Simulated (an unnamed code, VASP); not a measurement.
# AlAs: VASP beside the unnamed code

Wanted: the spread between two codes on one cell, functional and k mesh. The cell is taken from a series of runs on this material, whose earlier steps may have relaxed, scaled, displaced or heated it; both programs get it as it stands.

Program: the unnamed code. Level of theory: plane waves, with VASP 6.6.1 beside it; LDA. Results are calculated unless marked as measured.

## 1. The starting structure

It takes space group F-43m (No. 216, cubic). Conventional cell: a = 5.623 Å, b = 5.623 Å, c = 5.623 Å, α = 90.00°, β = 90.00°, γ = 90.00°. Nearest to Al lie 4 As at 2.43 Å. As has 4 Al at 2.43 Å nearest. Farther neighbours are not listed.

## 2. VASP: zone-centre phonons, LDA

Second derivatives magnify differences that forces hide, and they need a tight electronic threshold.

Lines of VASP's logs that name or quote its potential files are left out.

Contents of INCAR:

```
SYSTEM = AlAs
PREC = Accurate
ENCUT = 500
EDIFF = 1E-08
NELM = 120
ISMEAR = 0
SIGMA = 0.01
LREAL = .FALSE.
ALGO = Normal
GGA = CA
NBANDS = 10
LORBIT = 11
LWAVE = .FALSE.
LCHARG = .FALSE.
ISIF = 2
IBRION = 8
LEPSILON = .TRUE.
LASPH = .TRUE.
GGA_COMPAT = .FALSE.
EFERMI = MIDGAP
KPAR = 2
```

Contents of POSCAR:

```
AlAs
1.0
   -2.8113440330      0.0000000000      2.8113440330
    0.0000000000      2.8113440330      2.8113440330
   -2.8113440330      2.8113440330      0.0000000000
Al As
1 1
Direct
    0.0000000000      0.0000000000      0.0000000000
    0.2500000000      0.2500000000      0.2500000000
```

Contents of KPOINTS:

```
Automatic mesh
0
Gamma
12 12 12
0 0 0
```

Potentials, in the order of the species: Al and As (LDA family, release 64).

Launch:

```console
$ mpirun -np 2 vasp_std
```

Numbers of over 12 decimals in the logs are rounded to 6 here.

Log:

```text
[banner, memory and clock lines left out]
running    2 mpi-ranks, on    1 nodes
 distrk:  each k-point on    1 cores,    2 groups
 distr:  one band on    1 cores,    1 groups

 POSCAR found type information on POSCAR AlAs
 POSCAR found :  2 types and       2 ions
 LDA part: xc-table for (Slater(with rela. corr.)+CA(PZ))
 , standard interpolation
 POSCAR, INCAR and KPOINTS ok, starting setup
 FFT: planning ... GRIDC
 FFT: planning ... GRID_SOFT
 FFT: planning ... GRID
 WAVECAR not read
 entering main loop
       N       E                     dE             d eps       ncg     rms          rms(c)
DAV:   1     0.132334751939E+02    0.13233E+02   -0.30392E+03  1448   0.591E+02
DAV:   2    -0.981523722880E+01   -0.23049E+02   -0.21671E+02  1866   0.879E+01
DAV:   3    -0.108307030875E+02   -0.10155E+01   -0.10136E+01  1838   0.195E+01
DAV:   4    -0.108377027517E+02   -0.69997E-02   -0.69991E-02  1698   0.185E+00
DAV:   5    -0.108377826119E+02   -0.79860E-04   -0.79860E-04  1744   0.196E-01    0.343E+00
DAV:   6    -0.105773935298E+02    0.26039E+00   -0.42541E-01  1542   0.253E+00    0.193E+00
DAV:   7    -0.105188336030E+02    0.58560E-01   -0.19512E-01  1706   0.181E+00    0.668E-01
DAV:   8    -0.105153033322E+02    0.35303E-02   -0.13641E-02  1556   0.576E-01    0.904E-02
DAV:   9    -0.105152656295E+02    0.37703E-04   -0.73832E-04  1598   0.149E-01    0.411E-02
DAV:  10    -0.105152766393E+02   -0.11010E-04   -0.36049E-05  1608   0.327E-02    0.111E-02
DAV:  11    -0.105152778801E+02   -0.12408E-05   -0.25185E-06  1738   0.948E-03    0.639E-03
DAV:  12    -0.105152775280E+02    0.35214E-06   -0.15531E-06  1570   0.508E-03    0.129E-03
DAV:  13    -0.105152775312E+02   -0.31816E-08   -0.42131E-08  1676   0.138E-03
   1 F= -.10515278E+02 E0= -.10515278E+02  d E =0.000000E+00
 Linear response reoptimize wavefunctions to high precision
DAV:   1    -0.105152775296E+02    0.15445E-08   -0.47698E-09  1572   0.323E-04
DAV:   2    -0.105152775296E+02    0.13358E-10   -0.82219E-11   820   0.668E-05
 Linear response G [H, r] |phi>, progress :
  Direction:   1
       N       E                     dE             d eps       ncg     rms
RMM:   1    -0.469809269742E+02   -0.46981E+02   -0.24510E+01  3658   0.431E+01
RMM:   2    -0.377657786871E+02    0.92151E+01   -0.26106E+00  2363   0.109E+01
RMM:   3    -0.378126292183E+02   -0.46851E-01    0.14507E-02  2421   0.143E+00
RMM:   4    -0.378183690514E+02   -0.57398E-02    0.95333E-03  2569   0.222E-01
RMM:   5    -0.378193558100E+02   -0.98676E-03    0.75259E-04  2556   0.381E-02
RMM:   6    -0.378194252089E+02   -0.69399E-04    0.95391E-05  2641   0.746E-03
RMM:   7    -0.378194344775E+02   -0.92686E-05    0.27657E-06  2643   0.165E-03
RMM:   8    -0.378194352566E+02   -0.77913E-06   -0.91617E-06  2683   0.545E-04
RMM:   9    -0.378194352682E+02   -0.11593E-07   -0.14112E-05  2137   0.318E-04
RMM:  10    -0.378194351173E+02    0.15099E-06   -0.16394E-05  1684   0.283E-04
RMM:  11    -0.378194350171E+02    0.10018E-06   -0.78005E-06  1512   0.282E-04
RMM:  12    -0.378194350345E+02   -0.17407E-07   -0.18485E-05  1321   0.279E-04
RMM:  13    -0.378194349128E+02    0.12168E-06   -0.30262E-06  1092   0.278E-04
 Linear response G [H, r] |phi>, progress :
  Direction:   2
       N       E                     dE             d eps       ncg     rms
RMM:   1    -0.456878285981E+02   -0.45688E+02    0.19881E+01  3686   0.445E+01
RMM:   2    -0.358823742490E+02    0.98055E+01   -0.32222E+00  2363   0.115E+01
RMM:   3    -0.359186552092E+02   -0.36281E-01    0.27003E-03  2408   0.154E+00
RMM:   4    -0.359244028615E+02   -0.57477E-02    0.94420E-03  2557   0.236E-01
RMM:   5    -0.359253950629E+02   -0.99220E-03    0.75544E-04  2537   0.401E-02
RMM:   6    -0.359254646767E+02   -0.69614E-04    0.99837E-05  2632   0.783E-03
RMM:   7    -0.359254747355E+02   -0.10059E-04   -0.24465E-06  2633   0.169E-03
RMM:   8    -0.359254759374E+02   -0.12019E-05   -0.29752E-05  2676   0.527E-04
RMM:   9    -0.359254747131E+02    0.12243E-05   -0.59402E-06  2194   0.289E-04
RMM:  10    -0.359254749726E+02   -0.25943E-06    0.17704E-06  1744   0.248E-04
RMM:  11    -0.359254749568E+02    0.15725E-07   -0.76946E-06  1543   0.246E-04
RMM:  12    -0.359254748115E+02    0.14532E-06   -0.19740E-06  1365   0.244E-04
RMM:  13    -0.359254749010E+02   -0.89465E-07    0.41202E-06  1114   0.242E-04
 Linear response G [H, r] |phi>, progress :
  Direction:   3
       N       E                     dE             d eps       ncg     rms
RMM:   1    -0.249400080058E+02   -0.24940E+02    0.19370E+02  3497   0.419E+01
RMM:   2    -0.228831479913E+02    0.20569E+01   -0.28452E+00  2351   0.997E+00
RMM:   3    -0.228880814065E+02   -0.49334E-02   -0.63488E-02  2372   0.140E+00
RMM:   4    -0.228883582783E+02   -0.27687E-03   -0.11389E-03  2503   0.219E-01
RMM:   5    -0.228883731632E+02   -0.14885E-04   -0.39879E-05  2531   0.372E-02
RMM:   6    -0.228883735318E+02   -0.36854E-06   -0.17364E-06  2611   0.759E-03
RMM:   7    -0.228883735527E+02   -0.20959E-07    0.55821E-07  2615   0.167E-03
RMM:   8    -0.228883735457E+02    0.70266E-08    0.59080E-06  2524   0.545E-04
RMM:   9    -0.228883734895E+02    0.56167E-07    0.22020E-06  2147   0.301E-04
RMM:  10    -0.228883734671E+02    0.22383E-07   -0.29892E-06  1786   0.258E-04
RMM:  11    -0.228883734698E+02   -0.26813E-08   -0.46091E-06  1508   0.253E-04
[...]
change of polarisation eV/A/(eV/A) component  3 :     0.381     0.282     1.119
 dielectric tensor                  component  3 :     1.552     1.150     5.558
 Linear response to external field, progress :
  Direction:   1
       N       E                     dE             d eps       ncg     rms          rms(c)
RMM:   1    -0.110484882653E+01   -0.11048E+01   -0.46988E+00 12793   0.318E+00
RMM:   2    -0.113033190350E+01   -0.25483E-01   -0.11992E-02  9139   0.568E-01    0.146E+00
RMM:   3    -0.107664434450E+01    0.53688E-01   -0.35541E-02  9163   0.824E-01    0.801E-01
RMM:   4    -0.110604404988E+01   -0.29400E-01   -0.35211E-02  9202   0.858E-01    0.143E-01
RMM:   5    -0.111793236640E+01   -0.11888E-01   -0.10105E-03  9333   0.190E-01    0.185E-02
RMM:   6    -0.111845864478E+01   -0.52628E-03   -0.25743E-05  9569   0.301E-02    0.109E-02
RMM:   7    -0.111881114129E+01   -0.35250E-03   -0.17916E-06  9509   0.834E-03    0.789E-04
RMM:   8    -0.111881069577E+01    0.44552E-06   -0.70027E-09 10086   0.991E-04    0.404E-04
RMM:   9    -0.111881232361E+01   -0.16278E-05   -0.21127E-08  9769   0.314E-04    0.336E-05
RMM:  10    -0.111881301553E+01   -0.69192E-06   -0.10541E-07  7806   0.563E-05    0.117E-05
RMM:  11    -0.111881269712E+01    0.31842E-06    0.73268E-08  5566   0.456E-05    0.246E-06
 change of polarisation eV/A/(eV/A) component  1 :     2.079    -0.480    -0.365
 dielectric tensor                  component  1 :     9.466    -1.954    -1.486
 Linear response to external field, progress :
  Direction:   2
       N       E                     dE             d eps       ncg     rms          rms(c)
RMM:   1    -0.110521426425E+01   -0.11052E+01   -0.47025E+00 12791   0.318E+00
RMM:   2    -0.113033231365E+01   -0.25118E-01   -0.11983E-02  9138   0.568E-01    0.146E+00
RMM:   3    -0.107664537596E+01    0.53687E-01   -0.35506E-02  9162   0.824E-01    0.801E-01
RMM:   4    -0.110604410202E+01   -0.29399E-01   -0.35183E-02  9202   0.858E-01    0.143E-01
RMM:   5    -0.111793150602E+01   -0.11887E-01   -0.10103E-03  9332   0.190E-01    0.185E-02
RMM:   6    -0.111845830072E+01   -0.52679E-03   -0.25813E-05  9576   0.301E-02    0.109E-02
RMM:   7    -0.111881063573E+01   -0.35234E-03   -0.17992E-06  9486   0.835E-03    0.788E-04
RMM:   8    -0.111881016669E+01    0.46904E-06   -0.16042E-08 10083   0.989E-04    0.404E-04
RMM:   9    -0.111881180943E+01   -0.16427E-05   -0.64053E-08  9792   0.314E-04    0.328E-05
RMM:  10    -0.111881249804E+01   -0.68861E-06   -0.11906E-07  7736   0.560E-05    0.117E-05
RMM:  11    -0.111881217961E+01    0.31842E-06    0.94878E-08  5673   0.464E-05    0.236E-06
 change of polarisation eV/A/(eV/A) component  2 :    -0.581     2.079     0.340
 dielectric tensor                  component  2 :    -2.366     9.466     1.385
 Linear response to external field, progress :
  Direction:   3
       N       E                     dE             d eps       ncg     rms          rms(c)
RMM:   1    -0.110497786853E+01   -0.11050E+01   -0.47001E+00 12791   0.318E+00
RMM:   2    -0.113033134358E+01   -0.25353E-01   -0.11995E-02  9138   0.568E-01    0.146E+00
RMM:   3    -0.107664395539E+01    0.53687E-01   -0.35538E-02  9163   0.824E-01    0.801E-01
RMM:   4    -0.110604328931E+01   -0.29399E-01   -0.35204E-02  9199   0.858E-01    0.143E-01
RMM:   5    -0.111793261489E+01   -0.11889E-01   -0.10102E-03  9331   0.190E-01    0.185E-02
RMM:   6    -0.111845859667E+01   -0.52598E-03   -0.25752E-05  9571   0.301E-02    0.109E-02
RMM:   7    -0.111881116513E+01   -0.35257E-03   -0.17939E-06  9481   0.834E-03    0.789E-04
RMM:   8    -0.111881072050E+01    0.44463E-06    0.31776E-09 10081   0.991E-04    0.404E-04
RMM:   9    -0.111881235071E+01   -0.16302E-05    0.24140E-08  9785   0.314E-04    0.336E-05
RMM:  10    -0.111881304500E+01   -0.69429E-06   -0.74527E-08  7790   0.564E-05    0.117E-05
RMM:  11    -0.111881272296E+01    0.32204E-06   -0.12616E-08  5589   0.457E-05    0.246E-06
 change of polarisation eV/A/(eV/A) component  3 :    -0.518     0.404     2.079
 dielectric tensor                  component  3 :    -2.108     1.643     9.466
 Linear response DOF=           2
 Linear response progress:
  Degree of freedom:   1/  2
       N       E                     dE             d eps       ncg     rms          rms(c)
RMM:   1    -0.704188274531E-02   -0.70419E-02    0.80463E-04 13094   0.540E-01
RMM:   2    -0.592917762350E-02    0.11127E-02   -0.39990E-04  8696   0.132E-01    0.497E-02
RMM:   3    -0.587872621827E-02    0.50451E-04   -0.24846E-05  9262   0.245E-02    0.302E-02
RMM:   4    -0.584701208884E-02    0.31714E-04   -0.41168E-06  9057   0.205E-02    0.225E-03
RMM:   5    -0.584005509781E-02    0.69570E-05   -0.33157E-07  9521   0.294E-03    0.664E-04
RMM:   6    -0.583735058607E-02    0.27045E-05    0.11088E-07  9518   0.838E-04    0.225E-04
RMM:   7    -0.583692597896E-02    0.42461E-06    0.28219E-07  9598   0.222E-04    0.420E-05
RMM:   8    -0.583692290800E-02    0.30710E-08    0.24029E-09  9794   0.412E-05    0.170E-05
 first order change of Fermi-energy   0.92907E+00
 force on displaced ion       1 direction 1 :  -9.574  -0.000  -0.000
 Born effective charge ion    1 direction 1 :   2.120   0.000   0.000
 Linear response progress:
  Degree of freedom:   2/  2
       N       E                     dE             d eps       ncg     rms          rms(c)
RMM:   1    -0.459979860334E-01   -0.45998E-01    0.85213E-02 12779   0.118E+00
RMM:   2    -0.461179132860E-01   -0.11993E-03   -0.76861E-04  8932   0.200E-01    0.885E-02
RMM:   3    -0.462763867811E-01   -0.15847E-03   -0.48202E-05  9225   0.443E-02    0.500E-02
RMM:   4    -0.466515511901E-01   -0.37516E-03   -0.42344E-05  9048   0.392E-02    0.643E-03
RMM:   5    -0.466471494758E-01    0.44017E-05    0.22362E-06  9464   0.777E-03    0.220E-03
RMM:   6    -0.466425767393E-01    0.45727E-05    0.12284E-07  9686   0.111E-03    0.130E-03
RMM:   7    -0.466395606888E-01    0.30161E-05    0.75778E-08  9681   0.363E-04    0.190E-04
RMM:   8    -0.466394182429E-01    0.14245E-06    0.45945E-08  9954   0.858E-05    0.178E-05
RMM:   9    -0.466394537383E-01   -0.35495E-07    0.77098E-09 10037   0.271E-05    0.312E-06
RMM:  10    -0.466394630165E-01   -0.92783E-08    0.14080E-08 10196   0.141E-05    0.218E-06
 first order change of Fermi-energy  -0.92971E+00
 force on displaced ion       2 direction 1 :  -9.579  -0.000  -0.000
 Born effective charge ion    2 direction 1 :  -2.127   0.000   0.000
 Born effective charges drift removed
 Linear response finished
```

From OUTCAR (step 2):

```text
ion  position               nearest neighbor table
   1  0.000  0.000  0.000-   2 2.43   2 2.43   2 2.43   2 2.43
   2  0.250  0.250  0.250-   1 2.43   1 2.43   1 2.43   1 2.43

  LATTYP: Found a face centered cubic cell.
 ALAT       =     5.6226880660

 Subroutine GETGRP returns: Found 24 space group operations
 (whereof 24 operations were pure point group operations)

The static configuration has the point symmetry T_d .

 Found     72 irreducible k-points:

   k-points           NKPTS =     72   k-points in BZ     NKDIM =     72   number of bands    NBANDS=     10

   dimension x,y,z NGX =    30 NGY =   30 NGZ =   30
   dimension x,y,z NGXF=    60 NGYF=   60 NGZF=   60

   ENCUT  =  500.0 eV  36.75 Ry    6.06 a.u.   7.25  7.25  7.25*2*pi/ulx,y,z

   NELECT =       8.0000    total number of electrons

 k-points in reciprocal lattice and weights: Automatic mesh
   0.00000000  0.00000000  0.00000000       0.001
   0.08333333  0.00000000  0.00000000       0.005
   0.16666667  0.00000000  0.00000000       0.005
   0.25000000  0.00000000  0.00000000       0.005
   0.33333333  0.00000000  0.00000000       0.005
   0.41666667  0.00000000  0.00000000       0.005
   0.50000000  0.00000000  0.00000000       0.002
   0.08333333  0.08333333  0.00000000       0.003
   0.16666667  0.08333333  0.00000000       0.014
[...]
-0.33333333  0.50000000  0.16666667       0.007
  -0.25000000  0.50000000  0.25000000       0.003

 average (electrostatic) potential at core
       1 -74.1734       2 -52.8236

  Total        0.1710248      0.1710248      0.1710248      0.0000000      0.0000000      0.0000000
  in kB        6.1659165      6.1659165      6.1659165      0.0000000      0.0000000      0.0000000
  external PRESSURE =       6.1659165 kB  Pullay stress =       0.0000000 kB

  energy-cutoff  :      500.00
  volume of cell :       44.44
      direct lattice vectors                 reciprocal lattice vectors
    -2.811344033  0.000000000  2.811344033    -0.177850876 -0.177850876  0.177850876
     0.000000000  2.811344033  2.811344033     0.177850876  0.177850876  0.177850876
    -2.811344033  2.811344033  0.000000000    -0.177850876  0.177850876 -0.177850876

 POSITION                                       TOTAL-FORCE (eV/Angst)
 -----------------------------------------------------------------------------------
      0.00000      0.00000      0.00000        -0.000000      0.000000      0.000000
     -1.40567      1.40567      1.40567         0.000000     -0.000000     -0.000000
 -----------------------------------------------------------------------------------
    total drift:                               -0.000000      0.000000      0.000000

 MACROSCOPIC STATIC DIELECTRIC TENSOR (including local field effects in DFT)
 ------------------------------------------------------
           9.466350    -0.000000     0.000000
          -0.000000     9.466350     0.000000
          -0.000000     0.000000     9.466350
 ------------------------------------------------------

 PIEZOELECTRIC TENSOR (including local field effects)  for field in x, y, z        (C/m^2)
          XX          YY          ZZ          XY          YZ          ZX
  --------------------------------------------------------------------------------
  x    -0.00000     0.00000     0.00000     0.00000     0.65634     0.00000
  y     0.00000    -0.00000     0.00000     0.00000     0.00000     0.65634
  z    -0.00000    -0.00000     0.00000     0.65634     0.00000     0.00000

 BORN EFFECTIVE CHARGES (including local field effects) (in |e|, cummulative output)
 ---------------------------------------------------------------------------------
 ion    1
    1     2.12191     0.00000    -0.00000
    2    -0.00000     2.12191     0.00000
    3     0.00000    -0.00000     2.12191
 ion    2
    1    -2.12191     0.00000     0.00000
    2     0.00000    -2.12191     0.00000
    3     0.00000     0.00000    -2.12191

 Eigenvectors and eigenvalues of the dynamical matrix
 ----------------------------------------------------

   1 f  =   10.861591 THz    68.245392 2PiTHz  362.303691 cm-1    44.919912 meV
             X         Y         Z           dx          dy          dz
      0.000000  0.000000  0.000000     0.000000    0.857405    0.000000
     -1.405672  1.405672  1.405672     0.000000   -0.514642    0.000000

   2 f  =   10.861591 THz    68.245392 2PiTHz  362.303691 cm-1    44.919912 meV
             X         Y         Z           dx          dy          dz
      0.000000  0.000000  0.000000     0.857405    0.000000    0.000000
     -1.405672  1.405672  1.405672    -0.514642    0.000000    0.000000

   3 f  =   10.861591 THz    68.245392 2PiTHz  362.303691 cm-1    44.919912 meV
             X         Y         Z           dx          dy          dz
      0.000000  0.000000  0.000000     0.000000    0.000000    0.857405
     -1.405672  1.405672  1.405672     0.000000    0.000000   -0.514642

   4 f/i=    0.001044 THz     0.006562 2PiTHz    0.034837 cm-1     0.004319 meV
             X         Y         Z           dx          dy          dz
      0.000000  0.000000  0.000000    -0.514642    0.000000    0.000000
     -1.405672  1.405672  1.405672    -0.857405    0.000000    0.000000

   5 f/i=    0.001044 THz     0.006562 2PiTHz    0.034837 cm-1     0.004319 meV
             X         Y         Z           dx          dy          dz
      0.000000  0.000000  0.000000     0.000000   -0.514642    0.000000
     -1.405672  1.405672  1.405672     0.000000   -0.857405    0.000000

   6 f/i=    0.001044 THz     0.006562 2PiTHz    0.034837 cm-1     0.004319 meV
             X         Y         Z           dx          dy          dz
      0.000000  0.000000  0.000000     0.000000    0.000000   -0.514642
     -1.405672  1.405672  1.405672     0.000000    0.000000   -0.857405

 MACROSCOPIC STATIC DIELECTRIC TENSOR IONIC CONTRIBUTION
 ------------------------------------------------------
           1.914426    -0.000000     0.000000
          -0.000000     1.914426     0.000000
           0.000000     0.000000     1.914426
 ------------------------------------------------------

 ELASTIC MODULI CONTR FROM IONIC RELAXATION (kBar)
 Direction    XX          YY          ZZ          XY          YZ          ZX
 --------------------------------------------------------------------------------
 XX          -0.0000      0.0000     -0.0000     -0.0000      0.0000      0.0000
 YY           0.0000     -0.0000     -0.0000     -0.0000     -0.0000     -0.0000
 ZZ          -0.0000     -0.0000     -0.0000     -0.0000     -0.0000      0.0000
 XY          -0.0000     -0.0000     -0.0000   -254.0885     -0.0000     -0.0000
 YZ           0.0000     -0.0000     -0.0000     -0.0000   -254.0885      0.0000
 ZX           0.0000     -0.0000      0.0000     -0.0000      0.0000   -254.0885
 --------------------------------------------------------------------------------

 PIEZOELECTRIC TENSOR IONIC CONTR  for field in x, y, z        (C/m^2)
          XX          YY          ZZ          XY          YZ          ZX
  --------------------------------------------------------------------------------
  x     0.00000    -0.00000    -0.00000    -0.00000    -0.65627     0.00000
  y     0.00000    -0.00000     0.00000    -0.00000     0.00000    -0.65627
  z    -0.00000    -0.00000    -0.00000    -0.65627    -0.00000    -0.00000
```

The dielectric response converges more slowly with the mesh than energies do, so tensor and charges may still move on a finer one.

(Continued in part 2 of 2.)

[Lines on the potential files, build, host, timing and source positions are cut from VASP's logs without a mark.]

[Logs are printed without paths, hosts, clocks, repeated set-up lines and the standing remarks that a program may print on its own settings, such as how far it seeks lower states.]

[Hosts, paths, dates, database ids (printed as entryN), source tags and the programs' standing remarks are cut or masked in the printed files.]

[VASP runs that did not converge can be left out without a line of their own.]
